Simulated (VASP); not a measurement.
# CeAlSi (I4_1md) in VASP: single point with r2SCAN

Aim: the single point of CeAlSi with r2SCAN.

Everything below comes from runs of VASP 6.6.1. Logs are shortened: lines on timing, memory, paths and dates and some standing lists are left out, and cuts for length are marked.

**1. The cell of the first run**

It takes space group I4_1md (No. 109, tetragonal). The conventional cell has a = 4.237 Å, b = 4.237 Å, c = 14.699 Å, α = 90.00°, β = 90.00°, γ = 90.00°. Ce (site symmetry 2mm) has 6 Si at 3.23 to 3.25 Å and 6 Al at 3.24 Å and 8 Ce at 4.24 Å within 4.3 Å. Within 3.2 Å of Al (site symmetry 2mm) lie 3 Si at 2.44 to 2.45 Å. Within 3.2 Å of Si (site symmetry 2mm) lie 3 Al at 2.44 to 2.45 Å.

**2. Single point, r2SCAN, collinear spin, ferromagnetic start**

File POSCAR:

```
CeAlSi
1.0
   -2.1184906012      2.1184906012      7.3492724563
    2.1184906012     -2.1184906012      7.3492724563
    2.1184906012      2.1184906012     -7.3492724563
Ce Al Si
2 2 2
Direct
    0.9179308349      0.4179308349      0.5000000000
    0.1679308349      0.1679308349      0.0000000000
    0.3345500409      0.8345500409      0.5000000000
    0.5845500409      0.5845500409      0.0000000000
    0.5005142642      0.0005142642      0.5000000000
    0.7505142642      0.7505142642      0.0000000000
```

File INCAR.step1:

```
PREC = Accurate
ENCUT = 520
ISMEAR = 0
SIGMA = 0.1
LREAL = F
LASPH = T
NELM = 150
ISPIN = 2
MAGMOM = 1 1 0 0 0 0
LMAXMIX = 6
NBANDS = 32
GGA = PE
ALGO = Normal
EDIFF = 1E-4
LWAVE = T
LCHARG = F
KPAR = 4
```

File INCAR.step2:

```
PREC = Accurate
ENCUT = 520
EDIFF = 1E-7
ISMEAR = 0
SIGMA = 0.1
LREAL = F
LASPH = T
NELM = 150
ALGO = Normal
ISIF = 2
LWAVE = F
LCHARG = F
ISPIN = 2
MAGMOM = 1 1 0 0 0 0
LORBIT = 11
LMAXMIX = 6
METAGGA = R2SCAN
LMIXTAU = T
NBANDS = 32
ISTART = 1
KPAR = 4
```

File KPOINTS:

```
regular mesh
0
Gamma
  10 10 10
```

Potentials or basis: VASP PAW PBE potentials, release 64 (Ce, Al, Si).

Launch:

```console
cat potpaw_PBE.64/Ce/POTCAR potpaw_PBE.64/Al/POTCAR potpaw_PBE.64/Si/POTCAR > POTCAR
cp INCAR.step1 INCAR
mpirun -np 4 vasp_std > vasp.out
cp INCAR.step2 INCAR
mpirun -np 4 vasp_std > vasp.out
```

OUTCAR:

```text
PREC = Accurate
   ENCUT = 520
   EDIFF = 1E-7
   ISMEAR = 0
   LREAL = F
   LASPH = T
   NELM = 150
   ISIF = 2
   ISPIN = 2
   LORBIT = 11
   METAGGA = R2SCAN
   ISTART = 1

 ion  position               nearest neighbor table
   1  0.918  0.418  0.500-   3 3.24   3 3.24   3 3.24   3 3.24   4 3.24   4 3.24
   2  0.168  0.168  0.000-   4 3.24   4 3.24   4 3.24   4 3.24   3 3.24   3 3.24
   3  0.335  0.835  0.500-   5 2.44   6 2.45   6 2.45   1 3.24   1 3.24   1 3.24   1 3.24   2 3.24
                             2 3.24
   4  0.585  0.585  0.000-   6 2.44   5 2.45   5 2.45   2 3.24   2 3.24   2 3.24   2 3.24   1 3.24
                             1 3.24
   5  0.501  0.001  0.500-   3 2.44   4 2.45   4 2.45
   6  0.751  0.751  0.000-   4 2.44   3 2.45   3 2.45

  LATTYP: Found a body centered tetragonal cell.
 ALAT       =     4.2369812024
 C/A-ratio  =     3.4691078885

  Lattice vectors:

 A1 = (  -2.1184906012,   2.1184906012,   7.3492724563)
 A2 = (   2.1184906012,  -2.1184906012,   7.3492724563)
 A3 = (   2.1184906012,   2.1184906012,  -7.3492724563)

Analysis of symmetry for initial positions (statically):
=====================================================================
 Subroutine PRICEL returns:
 Original cell was already a primitive cell.

 Routine SETGRP: Setting up the symmetry group for a
 body centered tetragonal supercell.

 Subroutine GETGRP returns: Found  8 space group operations
 (whereof  4 operations were pure point group operations)
 out of a pool of 16 trial point group operations.

The static configuration has the point symmetry C_2v.
 The point group associated with its full space group is C_4v.

Analysis of symmetry for dynamics (positions and initial velocities):
=====================================================================
 Subroutine PRICEL returns:
 Original cell was already a primitive cell.

 Routine SETGRP: Setting up the symmetry group for a
 body centered tetragonal supercell.

 Subroutine GETGRP returns: Found  8 space group operations
 (whereof  4 operations were pure point group operations)
 out of a pool of 16 trial point group operations.

The dynamic configuration has the point symmetry C_2v.
 The point group associated with its full space group is C_4v.

Analysis of structural, dynamic, and magnetic symmetry:
=====================================================================
 Subroutine PRICEL returns:
 Original cell was already a primitive cell.

 Routine SETGRP: Setting up the symmetry group for a
 body centered tetragonal supercell.

 Subroutine GETGRP returns: Found  8 space group operations
 (whereof  4 operations were pure point group operations)
 out of a pool of 16 trial point group operations.

The overall configuration has the point symmetry C_2v.
 The point group associated with its full space group is C_4v.

 Subroutine INISYM returns: Found  8 space group operations
 (whereof  4 operations are pure point group operations),
 and found     1 'primitive' translations

----------------------------------------------------------------------------------------

                                     Primitive cell

  volume of cell :     131.9342

  direct lattice vectors                    reciprocal lattice vectors
    -2.118490601  2.118490601  7.349272456     0.000000000  0.236017096  0.068033945
     2.118490601 -2.118490601  7.349272456     0.236017096  0.000000000  0.068033945
     2.118490601  2.118490601 -7.349272456     0.236017096  0.236017096  0.000000000

  length of vectors
     7.936486029  7.936486029  7.936486029     0.245627131  0.245627131  0.333778578

  position of ions in fractional coordinates (direct lattice)
     0.917930835  0.417930835  0.500000000
     0.167930835  0.167930835  0.000000000
     0.334550041  0.834550041  0.500000000
     0.584550041  0.584550041  0.000000000
     0.500514264  0.000514264  0.500000000
     0.750514264  0.750514264  0.000000000

  ion indices of the primitive-cell ions
   primitive index   ion index
                 1           1
                 2           2
                 3           3
                 4           4
                 5           5
                 6           6

----------------------------------------------------------------------------------------

 KPOINTS: regular mesh

Automatic generation of k-mesh.
 Grid dimensions read from file:
 generate k-points for:   10   10   10

 Generating k-lattice:

  Cartesian coordinates                     Fractional coordinates (reciprocal lattice)
     0.000000000  0.023601710  0.006803395     0.100000000  0.000000000  0.000000000
     0.023601710  0.000000000  0.006803395     0.000000000  0.100000000  0.000000000
     0.023601710  0.023601710  0.000000000     0.000000000  0.000000000  0.100000000

  Length of vectors
     0.024562713  0.024562713  0.033377858

  Shift w.r.t. Gamma in fractional coordinates (k-lattice)
     0.000000000  0.000000000  0.000000000

 Subroutine IBZKPT returns following result:
 ===========================================

 Found    102 irreducible k-points:

 Following reciprocal coordinates:
            Coordinates               Weight
  0.000000  0.000000  0.000000      1.000000
  0.100000 -0.000000  0.000000      8.000000
  0.200000 -0.000000  0.000000      8.000000
  0.300000 -0.000000  0.000000      8.000000
  0.400000 -0.000000  0.000000      8.000000
  0.500000  0.000000  0.000000      4.000000
[... 16 lines left out ...]
  0.300000  0.300000  0.000000      8.000000
  0.400000  0.300000  0.000000     16.000000
 [... further k-points ...]
   k-points           NKPTS =    102   k-points in BZ     NKDIM =    102   number of bands    NBANDS=     32
   number of dos      NEDOS =    301   number of ions     NIONS =      6
   total plane-waves  NPLWV = 216000
   dimension x,y,z NGX =    60 NGY =   60 NGZ =   60
   dimension x,y,z NGXF=   120 NGYF=  120 NGZF=  120
   ions per type =               2   2   2
   NGX,Y,Z   is equivalent  to a cutoff of  12.57, 12.57, 12.57 a.u.
   NGXF,Y,Z  is equivalent  to a cutoff of  25.14, 25.14, 25.14 a.u.
 SYSTEM =  unknown system
   PREC   = accura    normal or accurate (medium, high low for compatibility)
   ISTART =      1    job   : 0-new  1-cont  2-samecut
   ICHARG =      0    charge: 1-file 2-atom 10-const
   ISPIN  =      2    spin polarized calculation?
   LNONCOLLINEAR =      F non collinear calculations
   LSORBIT =      F    spin-orbit coupling
   LASPH  =      T    aspherical Exc in radial PAW
   ENCUT  =  520.0 eV  38.22 Ry    6.18 a.u.  14.76 14.76 14.76*2*pi/ulx,y,z
   NELM   =    150;   NELMIN=  2; NELMDL=  0     # of ELM steps
   EDIFF  = 0.1E-06   stopping-criterion for ELM
   LREAL  =      F    real-space projection
   EDIFFG = 0.1E-05   stopping-criterion for IOM
   NSW    =      0    number of steps for IOM
   IBRION =     -1    ionic relax: 0-MD 1-quasi-New 2-CG
   NFREE  =      0    steps in history (QN), initial steepest desc. (CG)
   ISIF   =      2    stress and relaxation
   ISYM   =      2    0-nonsym 1-usesym 2-fastsym
   POTIM  = 0.5000    time-step for ionic-motion
   TEBEG  =    0.0;   TEEND  =   0.0 temperature during run
   PSTRESS=    0.0 pullay stress
   NELECT =      38.0000    total number of electrons
   NUPDOWN=      -1.0000    fix difference up-down
   EMIN   =  10.00;   EMAX   =-10.00  energy-range for DOS
   EFERMI =   0.00;   METHOD = LEGACY
   ISMEAR =     0;   SIGMA  =   0.10  broadening in eV -4-tet -1-fermi 0-gaus
   EFERMI_NEDOS =   21; number of points for ismear=-14 and -15
   IALGO  =     38    algorithm
   IMIX   =      4    mixing-type and parameters
     AMIX     =   0.40;   BMIX     =  1.00
     AMIX_MAG =   1.60;   BMIX_MAG =  1.00
  volume/ion in A,a.u.               =      21.99       148.39
  Fermi-wavevector in a.u.,A,eV,Ry     =   1.081144  2.043066 15.903475  1.168872
  Thomas-Fermi vector in A             =   2.217153
   LORBIT       =     11    0 simple, 1 ext, 2 COOP (PROOUT), +10 PAW based schemes
   METAGGA = R2SCAN    functional components
   LHFCALC =     F    Hartree Fock is set to
   AEXX    =    0.0000 exact exchange contribution
   IVDW    =     0    specifies the selected vdW correction
   LEPSILON=     F    determine dielectric tensor
   LRPA    =     F    only Hartree local field effects (RPA)
 spin polarized calculation
 Gauss-broadening in eV      SIGMA  =   0.10
  energy-cutoff  :      520.00
  volume of cell :      131.93
 maximum number of plane-waves:      3587
   NGX = 29   NGY = 29   NGZ = 29

 number of electron      37.9999999 magnetization       2.0506408

 Free energy of the ion-electron system (eV)
  ---------------------------------------------------
  ext. energy  EPLUGINS =         0.00000000
  ---------------------------------------------------
  free energy    TOTEN  =       -96.89313269 eV

  energy without entropy =      -96.88809038  energy(sigma->0) =      -96.89061154

 E-fermi :   7.5586     XC(G=0): -10.8785

 val. band max:        7.5367695963   @ k =  -0.3000   0.4000   0.3000
 cond. band min:       7.5653947580   @ k =  -0.2000   0.5000   0.2000
 fundamental gap:      0.0286251617
 Fermi energy:         7.5586258517

 spin component 1

 k-point     1 :       0.0000    0.0000    0.0000
  band No.  band energies     occupation
      1     -28.1880      1.00000
      2     -28.1621      1.00000
      3     -10.8030      1.00000
      4     -10.4926      1.00000
      5     -10.4926      1.00000
      6     -10.4715      1.00000
[... 23 lines left out ...]
     30       8.6813      0.00000
     31       8.8370      0.00000

 k-point     2 :       0.1000   -0.0000    0.0000
  band No.  band energies     occupation
      1     -28.1859      1.00000
      2     -28.1611      1.00000
      3     -10.7902      1.00000
      4     -10.5273      1.00000
      5     -10.5036      1.00000
      6     -10.4909      1.00000
[... 740 lines left out ...]
 k-point    24 :       0.4000    0.3000    0.0000
  band No.  band energies     occupation
      1     -28.1564      1.00000
      2     -28.1505      1.00000
      3     -10.7663      1.00000
      4     -10.7187      1.00000
      5     -10.6594      1.00000
      6     -10.6278      1.00000
[... 23 lines left out ...]
     30       8.9593      0.00000
     31       9.0148      0.00000

 [... further k-points ...]

 spin component 2

 k-point     1 :       0.0000    0.0000    0.0000
  band No.  band energies     occupation
      1     -27.6987      1.00000
      2     -27.6710      1.00000
      3     -10.4451      1.00000
      4     -10.1173      1.00000
      5     -10.1173      1.00000
      6     -10.0959      1.00000
[... 23 lines left out ...]
     30       9.3660      0.00000
     31       9.7658      0.00000

 k-point     2 :       0.1000   -0.0000    0.0000
  band No.  band energies     occupation
      1     -27.6965      1.00000
      2     -27.6700      1.00000
      3     -10.4317      1.00000
      4     -10.1539      1.00000
      5     -10.1299      1.00000
      6     -10.1156      1.00000
[... 740 lines left out ...]
 k-point    24 :       0.4000    0.3000    0.0000
  band No.  band energies     occupation
      1     -27.6653      1.00000
      2     -27.6589      1.00000
      3     -10.4064      1.00000
      4     -10.3575      1.00000
      5     -10.2934      1.00000
      6     -10.2622      1.00000
[... 23 lines left out ...]
     30       9.1987      0.00000
     31       9.3340      0.00000

 [... further k-points ...]

 [bands above 31 left out]

------------------------ aborting loop because EDIFF is reached ----------------------------------------

  FORCE on cell =-STRESS in cart. coord.  units (eV):
  Direction    XX          YY          ZZ          XY          YZ          ZX
  --------------------------------------------------------------------------------------
  -------------------------------------------------------------------------------------
  Total       -0.2207209     -0.2207209     -0.2716961      0.0000000      0.0000000      0.0000000
  in kB       -2.6803813     -2.6803813     -3.2994125      0.0000000      0.0000000      0.0000000
  external PRESSURE =      -2.8867250 kB  Pullay stress =       0.0000000 kB

 VOLUME and BASIS-vectors are now :
 -----------------------------------------------------------------------------
  energy-cutoff  :      520.00
  volume of cell :      131.93
      direct lattice vectors                 reciprocal lattice vectors
    -2.118490601  2.118490601  7.349272456     0.000000000  0.236017096  0.068033945
     2.118490601 -2.118490601  7.349272456     0.236017096  0.000000000  0.068033945
     2.118490601  2.118490601 -7.349272456     0.236017096  0.236017096  0.000000000

 POSITION                                       TOTAL-FORCE (eV/Angst)
 -----------------------------------------------------------------------------------
      0.00000      2.11849      6.14298         0.000000     -0.000000     -0.000406
      0.00000      0.00000      2.46834        -0.000000      0.000000     -0.000406
      2.11849     -0.00000      4.91740        -0.000000      0.000000      0.001014
      0.00000      0.00000      8.59204         0.000000     -0.000000      0.001014
      0.00000      2.11849      0.00756        -0.000000      0.000000     -0.000607
      0.00000      0.00000     11.03147         0.000000     -0.000000     -0.000607
 -----------------------------------------------------------------------------------
    total drift:                                0.000011      0.000011      0.001679

  FREE ENERGIE OF THE ION-ELECTRON SYSTEM (eV)
  ---------------------------------------------------
  free  energy   TOTEN  =       -96.8931326896 eV

  energy  without entropy=      -96.8880903808  energy(sigma->0) =      -96.89061154

 total charge

# of ion       s       p       d       f       tot
--------------------------------------------------
    1        2.090   5.728   0.840   1.025   9.685
    2        2.090   5.728   0.840   1.025   9.685
    3        0.414   0.437   0.000   0.000   0.851
    4        0.414   0.437   0.000   0.000   0.851
    5        0.739   0.964   0.000   0.000   1.703
    6        0.739   0.964   0.000   0.000   1.703
--------------------------------------------------
tot          6.488  14.259   1.681   2.051  24.478

 magnetization (x)

# of ion       s       p       d       f       tot
--------------------------------------------------
    1        0.001  -0.011   0.040   0.897   0.927
    2        0.001  -0.011   0.040   0.897   0.927
    3       -0.000   0.003   0.000   0.000   0.003
    4       -0.000   0.003   0.000   0.000   0.003
    5       -0.003  -0.012   0.000   0.000  -0.015
    6       -0.003  -0.012   0.000   0.000  -0.015
--------------------------------------------------
tot         -0.005  -0.040   0.080   1.793   1.829
```

Wall time 52 min (4 MPI ranks of AMD EPYC 9R45 (Zen 5), shared host); peak memory 1.3 GiB.

What came out:

| Property | Result |
| --- | --- |
| Free energy | -96.8931 eV |
| Pressure | -0.3 GPa |
| Net moment | 2.05 μB per cell |
| Site moments | Ce +0.93; Al +0.00; Si -0.01 μB |
| Valence electrons inside the program's atomic spheres | Ce 9.69; Al 0.85; Si 1.70 |

Caveat: the magnetic or orbital state may not be the lowest; the PAW data sets were made with another functional, which shifts forces and pressure a little; spin-orbit coupling is left out, which moves the levels of the heavy elements; without U or exact exchange the f levels are misplaced, which can shift volumes.
